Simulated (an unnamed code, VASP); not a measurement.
# ZrO2: VASP beside the unnamed code

One calculation is typed for both programs; each brings its own data sets and cutoff. How far apart do they land? The cell is taken from a series of VASP runs on this material, whose earlier steps may have relaxed, scaled or displaced it; both programs get it as it stands.

Program: the unnamed code. Level of theory: plane waves, with VASP 6.6.1 beside it; elastic constants at LDA. Results are calculated unless marked as measured.

## 1. Starting point

The structure is cubic, space group Fm-3m (No. 225). Conventional cell: a = 5.031 Å, b = 5.031 Å, c = 5.031 Å, α = 90.00°, β = 90.00°, γ = 90.00°. Zr has 8 O at 2.18 Å nearest. Nearest to O lie 4 Zr at 2.18 Å. Farther neighbours and most contacts between anions are not listed.

## 2. The unnamed code: elastic constants, LDA

The unnamed code runs on its default PAW (the set named soft_2) files.

Elastic constants are differences of stresses under small strains, so they test the stress and the mesh.

File input.yaml:

```yaml
crystal:
  lattice:
    - [0.0, 2.5154638712, 2.5154638712]
    - [2.5154638712, 0.0, 2.5154638712]
    - [2.5154638712, 2.5154638712, 0.0]
  atoms:
    - { symbol: Zr, position: [0.0, 0.0, 0.0] }
    - { symbol: O, position: [0.75, 0.75, 0.75] }
    - { symbol: O, position: [0.25, 0.25, 0.25] }
hamiltonian:
  xc: lda
  pseudopotentials: { kind: paw }
kpoints:
  mp_grid: { grid: [10, 10, 10] }
scf:
  occupations: { method: gaussian, width: 0.03 }
elastic:
  mode: relaxed_ion
  stencil: two_point
output:
  forces: true
  stress: true
```

On the command line:

```console
$ dft run input.yaml --threads 4 --pin off --max-ram 9216MiB --backend cpu --events-out ev --progress --plain --runs-dir out
```

Numbers of over 12 decimals in the logs are rounded to 6 here.

The program printed:

```text
Engine: dft, aarch64-unknown-linux-gnu
Pseudopotentials: kind: paw
Pseudopotential: Zr, paw, valence charge 12, recommended cutoff 420 eV (normal), Zr.paw
Pseudopotential: O, paw, valence charge 6, recommended cutoff 420 eV (normal), O.paw
Functional definition: SPW92
  exchange = slater_x
  correlation = pw_c
Crystal: 3 atoms, lattice volume = 31.833 Å³
Basis set: ecut = 420 eV, 609 PW (Γ)
Bands: 16, of which v1, the nominal top of the filled ones, is band 12 counted from 1 (11 counted from 0)
Symmetry: 48 space group operations
Space group: Fm-3m (ITA 225), of the structure as read, at distance tolerance 3.2e-5 Å
k-points: 47 of 1000
Non-local potential: Zr, projectors of the file, l = 0: 3, l = 1: 2, l = 2: 2, l = 3: 2
Non-local potential: O, projectors of the file, l = 0: 2, l = 1: 2, l = 2: 1
PAW form: soft (Blöchl's): semilocal exchange-correlation on the pseudo side does not see the compensation charge
PAW frozen core: Zr, regenerated for the run's functional, and the local potential with it (the file was generated under x = pbe(κ = 0.804, μ = 0.219515), c = pbe(β = 0.066725))
PAW frozen core: O, regenerated for the run's functional, and the local potential with it (the file was generated under x = pbe(κ = 0.804, μ = 0.219515), c = pbe(β = 0.066725))
PAW one-centre angular grid: Zr, 590 points (default); XC on 64 Gauss nodes
PAW one-centre angular grid: O, 110 points (default); XC on 64 Gauss nodes
Initial density: superposition of atomic densities (neutral atoms: chi_scale 0, normalization atom), corrected by the library's trained network
Initial wavefunctions: pseudopotential atomic-orbital guess
Functional: x = slater, c = lda
SCF iter   1: F=—  HF=-5193.570086 eV  |F-HF|=—  |Δ(HF+E_count)|=         —  Δρ=1.68e-2  dr2=7.83e-2  ethr=1.77e-3  ⟨swp⟩=6.0  Hψ=3633  notcnv=0
preconditioner: auto → none  [insulator: Δε(μ)=3.116 eV  Ē_g=17.294 eV  σ=0.030 eV  W_gap=1.00  n_scr=14 (ndim 8)  ℏωp=30.9 eV  f_vac=0.020  D(μ)=0.00/eV (n_scr^D=0)  ε∞_Penn≈4.2]
SCF iter   2: F=—  HF=-5193.560971 eV  |F-HF|=—  |Δ(HF+E_count)|=   9.11e-3  Δρ=1.25e-2  dr2=3.84e-2  ethr=3.26e-4  ⟨swp⟩=2.0  Hψ=1663  notcnv=0
SCF iter   3: F=—  HF=-5193.550596 eV  |F-HF|=—  |Δ(HF+E_count)|=   1.04e-2  Δρ=2.42e-3  dr2=7.71e-4  ethr=1.60e-4  ⟨swp⟩=2.0  Hψ=1233  notcnv=0
SCF iter   4: F=—  HF=-5193.550384 eV  |F-HF|=—  |Δ(HF+E_count)|=   2.12e-4  Δρ=3.48e-4  dr2=1.47e-5  ethr=3.21e-6  ⟨swp⟩=2.7  Hψ=1325  notcnv=0
SCF iter   5: F=—  HF=-5193.550382 eV  |F-HF|=—  |Δ(HF+E_count)|=   1.86e-6  Δρ=2.58e-5  dr2=1.58e-7  ethr=6.13e-8  ⟨swp⟩=2.7  Hψ=1247  notcnv=0
SCF iter   6: F=—  HF=-5193.550381 eV  |F-HF|=—  |Δ(HF+E_count)|=   1.42e-6  Δρ=6.16e-6  dr2=9.16e-9  ethr=6.60e-10  ⟨swp⟩=2.0  Hψ=1290  notcnv=0
SCF iter   7: F=—  HF=-5193.550381 eV  |F-HF|=—  |Δ(HF+E_count)|=   1.97e-9  Δρ=9.34e-7  dr2=1.86e-10  ethr=3.82e-11  ⟨swp⟩=2.8  Hψ=1268  notcnv=0
SCF iter   8: F=—  HF=-5193.550381 eV  |F-HF|=—  |Δ(HF+E_count)|=  3.82e-11  Δρ=6.38e-8  dr2=8.65e-13  ethr=7.75e-13 (applied; sched 1.00e-12)  ⟨swp⟩=2.7  Hψ=1351  notcnv=0
SCF iter   9: F=-5193.550381 eV  HF=-5193.550381 eV  |F-HF|=1.82e-12  |Δ(HF+E_count)|=    0.00e0  Δρ=3.37e-9  dr2=2.38e-15  ethr=1.00e-12  ⟨swp⟩=4.4  Hψ=2593  notcnv=0
the search or the solves at the SCF's close seem to have found levels that the self-consistency loop had missed (the run counts 1). By its estimate they hold under 1e-12 electrons; where the run keeps them, the occupations were computed again with them
SCF 1 converged in 9 iterations: F = -5193.550381 eV  dr2 = 2.38e-15
  greatest PAW one-centre occupation: 0.997 electrons in one spin orbital (limit 2), on the Zr atom at site 0 (counted from 0), in its partial waves of l = 0
Crystal: 3 atoms, lattice volume = 31.770 Å³
Symmetry: 16 space group operations
k-points: 102 of 1000
Initial density: handed on by an earlier stage of this run
Initial wavefunctions: those handed on with the density
iter 1 solved again at ethr=1.65e-7 eV; its pass at ethr=3.10e-3 eV (dr2=3.95e-5 eV) is discarded
SCF iter   1: F=—  HF=-5193.550376 eV  |F-HF|=—  |Δ(HF+E_count)|=         —  Δρ=3.83e-4  dr2=3.39e-5  ethr=1.65e-7  ⟨swp⟩=2.0  Hψ=10293  notcnv=0
preconditioner: auto → none  [insulator: Δε(μ)=3.325 eV  Ē_g=17.399 eV  σ=0.030 eV  W_gap=1.00  n_scr=14 (ndim 8)  ℏωp=30.9 eV  f_vac=0.016  D(μ)=0.00/eV (n_scr^D=0)  ε∞_Penn≈4.2]
SCF iter   2: F=—  HF=-5193.550370 eV  |F-HF|=—  |Δ(HF+E_count)|=   6.30e-6  Δρ=2.25e-4  dr2=1.28e-5  ethr=1.41e-7  ⟨swp⟩=2.0  Hψ=2448  notcnv=0
SCF iter   3: F=—  HF=-5193.550367 eV  |F-HF|=—  |Δ(HF+E_count)|=   3.00e-6  Δρ=7.33e-5  dr2=9.78e-7  ethr=5.33e-8  ⟨swp⟩=2.0  Hψ=2301  notcnv=0
SCF iter   4: F=—  HF=-5193.550366 eV  |F-HF|=—  |Δ(HF+E_count)|=   8.12e-7  Δρ=2.13e-5  dr2=5.61e-8  ethr=4.08e-9  ⟨swp⟩=2.7  Hψ=2671  notcnv=0
SCF iter   5: F=—  HF=-5193.550366 eV  |F-HF|=—  |Δ(HF+E_count)|=   2.15e-9  Δρ=2.15e-6  dr2=4.56e-10  ethr=2.34e-10  ⟨swp⟩=2.3  Hψ=2492  notcnv=0
SCF iter   6: F=—  HF=-5193.550366 eV  |F-HF|=—  |Δ(HF+E_count)|=  2.25e-10  Δρ=1.66e-7  dr2=3.98e-12  ethr=1.90e-12  ⟨swp⟩=2.2  Hψ=2583  notcnv=0
[...]
SCF iter   5: F=—  HF=-5193.550256 eV  |F-HF|=—  |Δ(HF+E_count)|=   2.18e-7  Δρ=1.40e-5  dr2=2.10e-8  ethr=3.64e-9  ⟨swp⟩=2.0  Hψ=3854  notcnv=0
SCF iter   6: F=—  HF=-5193.550256 eV  |F-HF|=—  |Δ(HF+E_count)|=   4.19e-9  Δρ=1.82e-6  dr2=2.56e-10  ethr=8.76e-11  ⟨swp⟩=2.4  Hψ=4112  notcnv=0
SCF iter   7: F=—  HF=-5193.550256 eV  |F-HF|=—  |Δ(HF+E_count)|=  3.64e-12  Δρ=1.41e-7  dr2=3.04e-12  ethr=1.07e-12  ⟨swp⟩=2.4  Hψ=4807  notcnv=0
SCF iter   8: F=-5193.550256 eV  HF=-5193.550256 eV  |F-HF|=0.00e0  |Δ(HF+E_count)|=  1.82e-12  Δρ=1.78e-8  dr2=4.52e-14  ethr=1.00e-12  ⟨swp⟩=3.3  Hψ=11698  notcnv=0
SCF 4 converged in 8 iterations: F = -5193.550256 eV  dr2 = 4.52e-14
relax step   1: F+E_penalty+E_count = -5193.55025641 eV  Δ(F+E_penalty+E_count) = +0.000e0 eV  max|allowed force component| = 1.565e-2 eV/Å  Δτ_max = 0.0000 Å  (8 SCF iters, accepted)
[...]
relax step   2: F+E_penalty+E_count = -5193.55026884 eV  Δ(F+E_penalty+E_count) = -1.243e-5 eV  max|allowed force component| = 1.550e-4 eV/Å  Δτ_max = 0.0008 Å  (7 SCF iters, accepted)
[...]
relax step   3: F+E_penalty+E_count = -5193.55026884 eV  Δ(F+E_penalty+E_count) = -1.221e-9 eV  max|allowed force component| = 1.085e-8 eV/Å  Δτ_max = 0.0000 Å  (5 SCF iters, accepted)
[...]
relax step   1: F+E_penalty+E_count = -5193.55025640 eV  Δ(F+E_penalty+E_count) = +0.000e0 eV  max|allowed force component| = 1.565e-2 eV/Å  Δτ_max = 0.0000 Å  (8 SCF iters, accepted)
[...]
relax step   2: F+E_penalty+E_count = -5193.55026884 eV  Δ(F+E_penalty+E_count) = -1.243e-5 eV  max|allowed force component| = 1.080e-6 eV/Å  Δτ_max = 0.0008 Å  (7 SCF iters, accepted)
iter 1 solved again at ethr=1.00e-12 eV; its pass at ethr=3.10e-3 eV (dr2=2.14e-14 eV) is discarded
SCF iter   1: F=—  HF=-5193.550269 eV  |F-HF|=—  |Δ(HF+E_count)|=         —  Δρ=7.88e-9  dr2=1.48e-14  ethr=1.00e-12  ⟨swp⟩=1.0  Hψ=15407  notcnv=0
SCF iter   2: F=-5193.550269 eV  HF=-5193.550269 eV  |F-HF|=0.00e0  |Δ(HF+E_count)|=  1.82e-12  Δρ=4.94e-9  dr2=5.86e-15  ethr=1.00e-12  ⟨swp⟩=4.5  Hψ=9754  notcnv=0
SCF 10 converged in 2 iterations: F = -5193.550269 eV  dr2 = 5.86e-15
SCF converged after 9 iterations
Free energy (F): -5193.550381 eV
Harris-Foulkes:  -5193.550381 eV  (|F-HF|=1.82e-12)
Internal energy: -5193.550381 eV  (E = F + TS)
E sigma→0 (E₀):  -5193.550381 eV
Fermi energy:    14.035447 eV
--- Per-component energies (eV) ---
  E_band       = -53.899904
  E_kinetic    = 688.178701
  E_local      = -1116.289579  (includes V_loc(G=0)·N_el)
  E_nonlocal   = 179.275743
  E_hartree    = 365.932594
  E_xc         = -308.742339
  E_vxc        = -381.320782  (∫ρ·V_xc dr)
  E_paw        = -3142.388689  (= ΣΔE_a)
  E_vpaw       = -155.614279  (= ΣTr[D̂ρ^β])
  E_aug_tail   = 0.005102  (compensation charges beyond the density's cutoff)
  E_ewald      = -1860.086159
  E_core_change = 0.564244  (= ΣΔE_core)
  E_smearing   = -0.000000  (= −TS)
  E_closure    = 0.000000  (closes the sum)
  Σ components = -5193.550381   (vs F -5193.550381, Δ=0.00e0)
--- Forces (eV/Å), atoms counted from 1 ---
  atom   1  Zr    -0.00000000     0.00000000     0.00000000
  atom   2  O      0.00000000    -0.00000000     0.00000000
  atom   3  O     -0.00000000     0.00000000     0.00000000
  max |Σ_I F_I| component: 6.79e-18 eV/Å
--- Stress (GPa, compression-positive) ---
       -0.760767       0.000000      -0.000000
        0.000000      -0.760767      -0.000000
       -0.000000       0.000000      -0.760767
  P = ⅓ Tr σ = -0.7608 GPa (-7.608 kbar)
--- Band table (eV; the first three rows and the last of 47) ---
  k-point 0: bands = [... 8 lower, 6.8789, 11.8110, 11.8110, 11.8110, 15.7057, 15.7057, 19.0020, 22.1864]
  k-point 1: bands = [... 8 lower, 7.1780, 11.5601, 11.6062, 11.6062, 15.9230, 15.9230, 19.3330, 21.7778]
  k-point 2: bands = [... 8 lower, 7.9384, 10.9948, 11.1896, 11.1896, 16.3283, 16.3283, 19.5939, 21.4348]
  k-point 46: bands = [... 8 lower, 9.6579, 10.1692, 10.9202, 12.1743, 16.7439, 17.1023, 18.8119, 19.1964]
--- Elastic constants: 2 strain directions × 2 members + reference (group order 48) ---
  dense FFT box of the reference and of every strained cell: 24×24×24
  strains applied: 11, 23; error gains: componentwise 1.00 (the most a stress slope's error grows in a printed constant), spectral 1.73 (1 for all six strains in a standard setting)
  C = ∂σ_k/∂η_j (tension-positive GPa; Voigt order 11 22 33 23 13 12):
       572.995    115.609    115.609     -0.000      0.000      0.000
       115.609    572.995    115.609      0.000     -0.000     -0.000
       115.609    115.609    572.995      0.000     -0.000     -0.000
         0.000     -0.000     -0.000     72.429      0.000     -0.000
        -0.000      0.000      0.000     -0.000     72.429      0.000
         0.000     -0.000     -0.000     -0.000     -0.000     72.429
  reference stress σ⁰ (GPa):      0.761      0.761      0.761     -0.000      0.000     -0.000
  C* (energy form; C + prestress term) asymmetry max|C*_kj − C*_jk| = 5.684e-14 GPa — a small one proves nothing (zero by symmetry where the batch's group is 432, −43m or m−3m); a large one is finite-difference/SCF noise where every solve meets its electron count
  moduli (Voigt/Reuss/Hill, GPa): K = 268.07/268.07/268.07   G = 134.93/99.67/117.30   E = 307.11   ν = 0.309
  mechanically stable: yes (min eigenvalue of sym C = 72.43 GPa)
  strain η (Voigt 11):  stress-route row diagonal C_11 = 573.00 GPa, energy-path curvature d²(F+E_count+ΔE)/dδ²/Ω₀ = 575.40 GPa
         δ    σ_11 (GPa)             F (eV)   n_scf  n_hpsi   n_pw
    -2.000e-3      -0.3904       -5193.5503659       7   31060    636   relax 0 steps, max|allowed force component| 8.67e-19 eV/Å
     2.000e-3       1.9016       -5193.5498186       5   27103    636   relax 0 steps, max|allowed force component| 2.89e-19 eV/Å
  strain η (Voigt 23):  stress-route row diagonal C_44 = 72.43 GPa, energy-path curvature d²(F+E_count+ΔE)/dδ²/Ω₀ = 73.81 GPa
         δ    σ_23 (GPa)             F (eV)   n_scf  n_hpsi   n_pw
    -2.000e-3      -0.1449       -5193.5502688       2   27516    636   relax 3 steps, max|allowed force component| 1.08e-8 eV/Å
     2.000e-3       0.1449       -5193.5502688       2   27559    636   relax 2 steps, max|allowed force component| 1.08e-6 eV/Å
```

Wall time 13 s (4 threads of Arm Neoverse V1, shared host); peak memory 0.39 GiB; 36 s of CPU time.

(Continued in part 2 of 2.)

[Lines on the potential files, build, host, timing and source positions are cut from VASP's logs without a mark.]

[Logs are printed without paths, hosts, clocks, repeated set-up lines and the standing remarks that a program may print on its own settings, such as how far it seeks lower states.]

[Hosts, paths, dates, database ids (printed as entryN), source tags and the programs' standing remarks are cut or masked in the printed files.]
